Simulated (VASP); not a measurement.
# MnNi3 (Pm-3m) in VASP: a series of runs, part 2 of 2

VASP 6.6.1. Earlier steps stand in the parts before.

### 3 Single point, PBEsol, collinear spin, typed start

This run uses another cell than the first one, of 10.46 Å³/atom, 1.008 times its volume.

INCAR reads:

```
SYSTEM = MnNi3
PREC = Accurate
ENCUT = 520
EDIFF = 1E-7
ISMEAR = -1
SIGMA = 0.1
LREAL = .FALSE.
LASPH = .TRUE.
NELM = 150
ALGO = Normal
ISIF = 2
LWAVE = .FALSE.
LCHARG = .FALSE.
ISPIN = 2
MAGMOM = 5.2 2 2 2
LORBIT = 11
LMAXMIX = 4
GGA = PS
NBANDS = 34
```

KPOINTS reads:

```
Automatic mesh
0
G
  7 7 7
  0 0 0
```

POSCAR reads:

```
MnNi3
1.0
    3.4716826220      0.0000000000      0.0000000000
    0.0000000000      3.4716826220      0.0000000000
    0.0000000000      0.0000000000      3.4716826220
Mn Ni
1 3
Direct
    0.0000000000      0.0000000000      0.0000000000
    0.0000000000      0.5000000000      0.5000000000
    0.5000000000      0.0000000000      0.5000000000
    0.5000000000      0.5000000000      0.0000000000
```

Potentials or basis: VASP PAW PBE potentials, release 64 (Mn_pv, Ni).

The run is started by

```console
cat potpaw_PBE.64/Mn_pv/POTCAR potpaw_PBE.64/Ni/POTCAR > POTCAR
mpirun -np 1 vasp_std > vasp.out
```

OUTCAR:

```text
SYSTEM = MnNi3
   PREC = Accurate
   ENCUT = 520
   EDIFF = 1E-7
   ISMEAR = -1
   LREAL = .FALSE.
   LASPH = .TRUE.
   NELM = 150
   ISIF = 2
   ISPIN = 2
   LORBIT = 11
   GGA = PS

 ion  position               nearest neighbor table
   1  0.000  0.000  0.000-   2 2.45   3 2.45   4 2.45   2 2.45   3 2.45   2 2.45   4 2.45   2 2.45
                             3 2.45   4 2.45   3 2.45   4 2.45
   2  0.000  0.500  0.500-   1 2.45   3 2.45   4 2.45   1 2.45   4 2.45   1 2.45   3 2.45   1 2.45
                             3 2.45   4 2.45   4 2.45   3 2.45
   3  0.500  0.000  0.500-   1 2.45   2 2.45   4 2.45   1 2.45   4 2.45   2 2.45   4 2.45   4 2.45
                             1 2.45   2 2.45   1 2.45   2 2.45
   4  0.500  0.500  0.000-   1 2.45   2 2.45   3 2.45   2 2.45   3 2.45   1 2.45   3 2.45   3 2.45
                             1 2.45   2 2.45   2 2.45   1 2.45

  LATTYP: Found a simple cubic cell.
 ALAT       =     3.4716826220

  Lattice vectors:

 A1 = (   3.4716826220,   0.0000000000,   0.0000000000)
 A2 = (   0.0000000000,   3.4716826220,   0.0000000000)
 A3 = (   0.0000000000,   0.0000000000,   3.4716826220)

Analysis of symmetry for initial positions (statically):
=====================================================================
 Subroutine PRICEL returns:
 Original cell was already a primitive cell.

 Routine SETGRP: Setting up the symmetry group for a
 simple cubic supercell.

 Subroutine GETGRP returns: Found 48 space group operations
 (whereof 48 operations were pure point group operations)
 out of a pool of 48 trial point group operations.

The static configuration has the point symmetry O_h .

Analysis of symmetry for dynamics (positions and initial velocities):
=====================================================================
 Subroutine PRICEL returns:
 Original cell was already a primitive cell.

 Routine SETGRP: Setting up the symmetry group for a
 simple cubic supercell.

 Subroutine GETGRP returns: Found 48 space group operations
 (whereof 48 operations were pure point group operations)
 out of a pool of 48 trial point group operations.

The dynamic configuration has the point symmetry O_h .

Analysis of structural, dynamic, and magnetic symmetry:
=====================================================================
 Subroutine PRICEL returns:
 Original cell was already a primitive cell.

 Routine SETGRP: Setting up the symmetry group for a
 simple cubic supercell.

 Subroutine GETGRP returns: Found 48 space group operations
 (whereof 48 operations were pure point group operations)
 out of a pool of 48 trial point group operations.

The overall configuration has the point symmetry O_h .

 Subroutine INISYM returns: Found 48 space group operations
 (whereof 48 operations are pure point group operations),
 and found     1 'primitive' translations

----------------------------------------------------------------------------------------

                                     Primitive cell

  volume of cell :      41.8427

  direct lattice vectors                    reciprocal lattice vectors
     3.471682622  0.000000000  0.000000000     0.288044764  0.000000000  0.000000000
     0.000000000  3.471682622  0.000000000     0.000000000  0.288044764  0.000000000
     0.000000000  0.000000000  3.471682622     0.000000000  0.000000000  0.288044764

  length of vectors
     3.471682622  3.471682622  3.471682622     0.288044764  0.288044764  0.288044764

  position of ions in fractional coordinates (direct lattice)
[... 84 lines left out ...]
   ISIF   =      2    stress and relaxation
   ISYM   =      2    0-nonsym 1-usesym 2-fastsym
   POTIM  = 0.5000    time-step for ionic-motion
   TEBEG  =    0.0;   TEEND  =   0.0 temperature during run
   PSTRESS=    0.0 pullay stress
   NELECT =      43.0000    total number of electrons
   NUPDOWN=      -1.0000    fix difference up-down
   EMIN   =  10.00;   EMAX   =-10.00  energy-range for DOS
   EFERMI =   0.00;   METHOD = LEGACY
   ISMEAR =    -1;   SIGMA  =   0.10  broadening in eV -4-tet -1-fermi 0-gaus
   EFERMI_NEDOS =   21; number of points for ismear=-14 and -15
   IALGO  =     38    algorithm
   IMIX   =      4    mixing-type and parameters
     AMIX     =   0.40;   BMIX     =  1.00
     AMIX_MAG =   1.60;   BMIX_MAG =  1.00
  volume/ion in A,a.u.               =      10.46        70.59
  Fermi-wavevector in a.u.,A,eV,Ry     =   1.652054  3.121930 37.134152  2.729283
  Thomas-Fermi vector in A             =   2.740729
   LORBIT       =     11    0 simple, 1 ext, 2 COOP (PROOUT), +10 PAW based schemes
   GGA     = PS    functional components
   LHFCALC =     F    Hartree Fock is set to
   AEXX    =    0.0000 exact exchange contribution
   IVDW    =     0    specifies the selected vdW correction
   LEPSILON=     F    determine dielectric tensor
   LRPA    =     F    only Hartree local field effects (RPA)
 spin polarized calculation
  energy-cutoff  :      520.00
  volume of cell :       41.84
 maximum number of plane-waves:      1145
 NGX is ok and might be reduce to    28
   NGX = 13   NGY = 13   NGZ = 13

 number of electron      43.0000000 magnetization      11.2000000

 number of electron      42.9999970 magnetization       4.2317543

 Free energy of the ion-electron system (eV)
  ---------------------------------------------------
  ext. energy  EPLUGINS =         0.00000000
  ---------------------------------------------------
  free energy    TOTEN  =       -28.51179360 eV

  energy without entropy =      -28.37047061  energy(sigma->0) =      -28.44113211

 E-fermi :  10.0718     XC(G=0): -13.8235

 val. band max:       10.0591211155   @ k =   0.2857   0.1429   0.1429
 cond. band min:      10.0787491723   @ k =   0.1429   0.1429   0.1429
 fundamental gap:      0.0196280568
 Fermi energy:        10.0717826954

 spin component 1

 k-point     1 :       0.0000    0.0000    0.0000
  band No.  band energies     occupation
      1     -39.0966      1.00000
      2     -39.0966      1.00000
      3     -39.0966      1.00000
      4       0.7869      1.00000
      5       4.7590      1.00000
      6       4.7590      1.00000
[... 709 lines left out ...]
     32      31.0907      0.00000
     33      31.0907      0.00000
 Fermi energy:        10.0717826954

 spin component 2

 k-point     1 :       0.0000    0.0000    0.0000
  band No.  band energies     occupation
      1     -35.9667      1.00000
      2     -35.9667      1.00000
      3     -35.9667      1.00000
      4       0.9388      1.00000
      5       5.5843      1.00000
      6       5.5843      1.00000
[... 709 lines left out ...]
     32      31.2131      0.00000
     33      31.2131      0.00000
 [bands above 33 left out]

------------------------ aborting loop because EDIFF is reached ----------------------------------------

  FORCE on cell =-STRESS in cart. coord.  units (eV):
  Direction    XX          YY          ZZ          XY          YZ          ZX
  --------------------------------------------------------------------------------------
  -------------------------------------------------------------------------------------
  Total        1.5757566      1.5757566      1.5757566      0.0000000      0.0000000      0.0000000
  in kB       60.3364370     60.3364370     60.3364370      0.0000000      0.0000000      0.0000000
  external PRESSURE =      60.3364370 kB  Pullay stress =       0.0000000 kB

 VOLUME and BASIS-vectors are now :
 -----------------------------------------------------------------------------
  energy-cutoff  :      520.00
  volume of cell :       41.84
      direct lattice vectors                 reciprocal lattice vectors
     3.471682622  0.000000000  0.000000000     0.288044764  0.000000000  0.000000000
     0.000000000  3.471682622  0.000000000     0.000000000  0.288044764  0.000000000
     0.000000000  0.000000000  3.471682622     0.000000000  0.000000000  0.288044764

 POSITION                                       TOTAL-FORCE (eV/Angst)
 -----------------------------------------------------------------------------------
      0.00000      0.00000      0.00000         0.000000      0.000000      0.000000
      0.00000      1.73584      1.73584         0.000000      0.000000      0.000000
      1.73584      0.00000      1.73584         0.000000      0.000000      0.000000
      1.73584      1.73584      0.00000         0.000000      0.000000      0.000000
 -----------------------------------------------------------------------------------
    total drift:                                0.000000      0.000000      0.000000

  FREE ENERGIE OF THE ION-ELECTRON SYSTEM (eV)
  ---------------------------------------------------
  free  energy   TOTEN  =       -28.5117936010 eV

  energy  without entropy=      -28.3704706130  energy(sigma->0) =      -28.44113211

 total charge

# of ion       s       p       d       tot
------------------------------------------
    1        0.391   6.345   5.065  11.801
    2        0.543   0.583   8.358   9.483
    3        0.543   0.583   8.358   9.483
    4        0.543   0.583   8.358   9.483
--------------------------------------------------
tot          2.020   8.094  30.137  40.251

 magnetization (x)

# of ion       s       p       d       tot
------------------------------------------
    1        0.012   0.019   2.919   2.950
    2       -0.018  -0.029   0.458   0.412
    3       -0.018  -0.029   0.458   0.412
    4       -0.018  -0.029   0.458   0.412
--------------------------------------------------
tot         -0.041  -0.067   4.293   4.185
```

OSZICAR:

```text
N       E                     dE             d eps       ncg     rms          rms(c)
DAV:   1     0.338964487846E+03    0.33896E+03   -0.20299E+04  2928   0.182E+03
DAV:   2    -0.765578133347E+01   -0.34662E+03   -0.32565E+03  2720   0.382E+02
DAV:   3    -0.310669450958E+02   -0.23411E+02   -0.22283E+02  2874   0.122E+02
[... 11 lines left out ...]
DAV:  15    -0.285117890350E+02   -0.12909E-04   -0.26444E-05  2930   0.557E-02    0.494E-02
DAV:  16    -0.285117916501E+02   -0.26151E-05   -0.94329E-06  3614   0.544E-02    0.269E-02
DAV:  17    -0.285117929931E+02   -0.13431E-05   -0.21468E-06  3528   0.177E-02    0.984E-03
DAV:  18    -0.285117935033E+02   -0.51014E-06   -0.51334E-07  3026   0.865E-03    0.382E-03
DAV:  19    -0.285117936396E+02   -0.13631E-06   -0.14068E-07  1826   0.386E-03    0.128E-03
DAV:  20    -0.285117936010E+02    0.38615E-07   -0.32801E-08  1428   0.220E-03
   1 F= -.28511794E+02 E0= -.28441132E+02  d E =-.141323E+00  mag=     4.2317
```

stdout:

```text
POSCAR found type information on POSCAR MnNi
 POSCAR found :  2 types and       4 ions
 scaLAPACK will be used
 -----------------------------------------------------------------------------
|                                                                             |
|                                                                             |
|     You enforced a specific xc type in the INCAR file but a different       |
|     I HOPE YOU KNOW WHAT YOU ARE DOING!                                     |
|                                                                             |
 -----------------------------------------------------------------------------

 LDA part: xc-table for (Slater+PW92), standard interpolation
 POSCAR, INCAR and KPOINTS ok, starting setup
 FFT: planning ... GRIDC
 FFT: planning ... GRID_SOFT
 FFT: planning ... GRID
 WAVECAR not read
 entering main loop
```

It took 60 s on 1 thread of Intel Xeon 6975P-C (Granite Rapids), shared host; peak memory 0.19 GiB.

What came out:

* Free energy: -28.5118 eV
* Pressure: 6.0 GPa
* Band gap on the k mesh: none (metal or under the smearing width)
* Net moment: 4.23 μB per cell
* Site moments: Mn +2.95; Ni +0.41 μB
* Valence electrons inside the program's atomic spheres: Mn 11.80; Ni 9.48

Caveat: the PAW data sets were made with another functional, which shifts forces and pressure a little.

### 4 Single point, PBEsol, collinear spin, typed start

This run uses another cell than the first one, of 10.55 Å³/atom, 1.017 times its volume.

INCAR reads:

```
PREC     = Accurate       # precision mode
ENCUT    = 520            # plane-wave cutoff, eV
EDIFF    = 1E-6           # SCF threshold, eV
ISMEAR   = -1             # smearing method
SIGMA    = 0.1            # smearing width, eV
LREAL    = F              # projectors in reciprocal space
LASPH    = T              # aspherical terms in the spheres
NELM     = 150            # most SCF steps
ALGO     = Normal         # electronic algorithm
ISIF     = 2              # what is computed and relaxed
LWAVE    = F              # write WAVECAR
LCHARG   = F              # write CHGCAR
ISPIN    = 2              # spin polarisation
MAGMOM   = 5.2 2 2 2      # initial moments
LORBIT   = 11             # projections on sites
LMAXMIX  = 4              # l up to which the mixer works
GGA      = PS             # functional
NBANDS   = 34             # bands
```

KPOINTS reads:

```
Automatic mesh
0
Gamma
  7 7 7
```

POSCAR reads:

```
MnNi3
1.0
    3.4816243581      0.0000000000      0.0000000000
    0.0000000000      3.4816243581      0.0000000000
    0.0000000000      0.0000000000      3.4816243581
Mn Ni
1 3
Direct
    0.0000000000      0.0000000000      0.0000000000
    0.0000000000      0.5000000000      0.5000000000
    0.5000000000      0.0000000000      0.5000000000
    0.5000000000      0.5000000000      0.0000000000
```

The run is started by

```console
cat potpaw_PBE.64/Mn_pv/POTCAR potpaw_PBE.64/Ni/POTCAR > POTCAR
mpirun -np 1 vasp_std > vasp.out
```

It took 53 s on 1 thread of Intel Xeon 6975P-C (Granite Rapids), shared host; peak memory 0.19 GiB.

Results (log left out):

| Property | Result |
| --- | --- |
| Free energy | -28.5232 eV |
| Pressure | 4.1 GPa |
| Band gap on the k mesh | none (metal or under the smearing width) |
| Net moment | 4.27 μB per cell |
| Site moments | Mn +2.97; Ni +0.42 μB |
| Valence electrons inside the program's atomic spheres | Mn 11.79; Ni 9.47 |

Levels at points of the mesh, in eV from the Fermi level:
Spin up:
| k point | band 21 | band 22 | band 23 | band 24 | band 25 | band 26 | band 27 | band 28 |
| --- | --- | --- | --- | --- | --- | --- | --- | --- |
| (0.00, 0.00, 0.00) | -0.13 | 0.26 | 0.26 | 0.26 | 2.53 | 2.53 | 2.53 | 9.86 |
Spin down:
| k point | band 15 | band 16 | band 17 | band 18 | band 19 | band 20 | band 21 | band 22 | band 23 | band 24 |
| --- | --- | --- | --- | --- | --- | --- | --- | --- | --- | --- |
| (0.00, 0.00, 0.00) | -0.52 | 0.06 | 0.34 | 0.34 | 0.34 | 1.82 | 1.82 | 2.33 | 2.33 | 2.33 |

Caveat: the PAW data sets were made with another functional, which shifts forces and pressure a little.

### 5 Single point, PBEsol, collinear spin, typed start

This run uses another cell than the first one, of 10.65 Å³/atom, 1.026 times its volume.

INCAR reads:

```
SYSTEM = MnNi3
PREC = Accurate
ENCUT = 520
EDIFF = 1E-6
ISMEAR = -1
SIGMA = 0.1
LREAL = .False.
LASPH = .True.
NELM = 150
ALGO = Normal
ISIF = 2
LWAVE = .False.
LCHARG = .False.
ISPIN = 2
MAGMOM = 5.2 2 2 2
LORBIT = 11
LMAXMIX = 4
GGA = PS
NBANDS = 34
```

KPOINTS reads:

```
Automatic mesh
0
Gamma
  7 7 7
  0 0 0
```

POSCAR reads:

```
MnNi3
1.0
    3.4920395072      0.0000000000      0.0000000000
    0.0000000000      3.4920395072      0.0000000000
    0.0000000000      0.0000000000      3.4920395072
Mn Ni
1 3
Direct
    0.0000000000      0.0000000000      0.0000000000
    0.0000000000      0.5000000000      0.5000000000
    0.5000000000      0.0000000000      0.5000000000
    0.5000000000      0.5000000000      0.0000000000
```

The run is started by

```console
cat potpaw_PBE.64/Mn_pv/POTCAR potpaw_PBE.64/Ni/POTCAR > POTCAR
mpirun -np 1 vasp_std > vasp.out
```

Wall time 54 s (1 thread of Intel Xeon 6975P-C (Granite Rapids), shared host); peak memory 0.19 GiB.

It converged, with:

| Item | Value |
| --- | --- |
| Free energy | -28.5305 eV |
| Pressure | 2.1 GPa |
| Band gap on the k mesh | none (metal or under the smearing width) |
| Net moment | 4.30 μB per cell |
| Site moments | Mn +3.00; Ni +0.42 μB |
| Valence electrons inside the program's atomic spheres | Mn 11.77; Ni 9.45 |

Levels at points of the mesh, in eV from the Fermi level:
Spin up:
```csv
k point,band 20,band 21,band 22,band 23,band 24,band 25,band 26,band 27,band 28,band 29
"(0.00, 0.00, 0.00)",-0.14,-0.14,0.24,0.24,0.24,2.52,2.52,2.52,9.78,9.78
```
Spin down:
```tsv
k point	band 16	band 17	band 18	band 19	band 20	band 21	band 22	band 23
(0.00, 0.00, 0.00)	0.07	0.35	0.35	0.35	1.83	1.83	2.33	2.33
```

Caveat: the PAW data sets were made with another functional, which shifts forces and pressure a little.

### 6 The runs side by side

| cell | gap on the mesh (eV) | pressure (GPa) | moment (μB) |
| --- | --- | --- | --- |
| Pm-3m, 10.37 Å³/atom | none | 8.0 | 4.20 |
| Pm-3m, 10.46 Å³/atom | none | 6.0 | 4.23 |
| Pm-3m, 10.55 Å³/atom | none | 4.1 | 4.27 |
| Pm-3m, 10.65 Å³/atom | none | 2.1 | 4.30 |

Alike in all rows: task single point; level PBEsol; potentials or basis VASP PAW PBE potentials, release 64 (Mn_pv, Ni); spin collinear, typed start; k mesh 7 × 7 × 7; cutoff (eV) 520; smearing fermi-dirac 0.1 eV.

Every run on the cell as given and a fine mesh finds a metal.

Caveats: the PAW data sets were made with another functional, which shifts forces and pressure a little.

Total energies depend on the potentials used, so only differences within one code and one set of settings carry meaning.
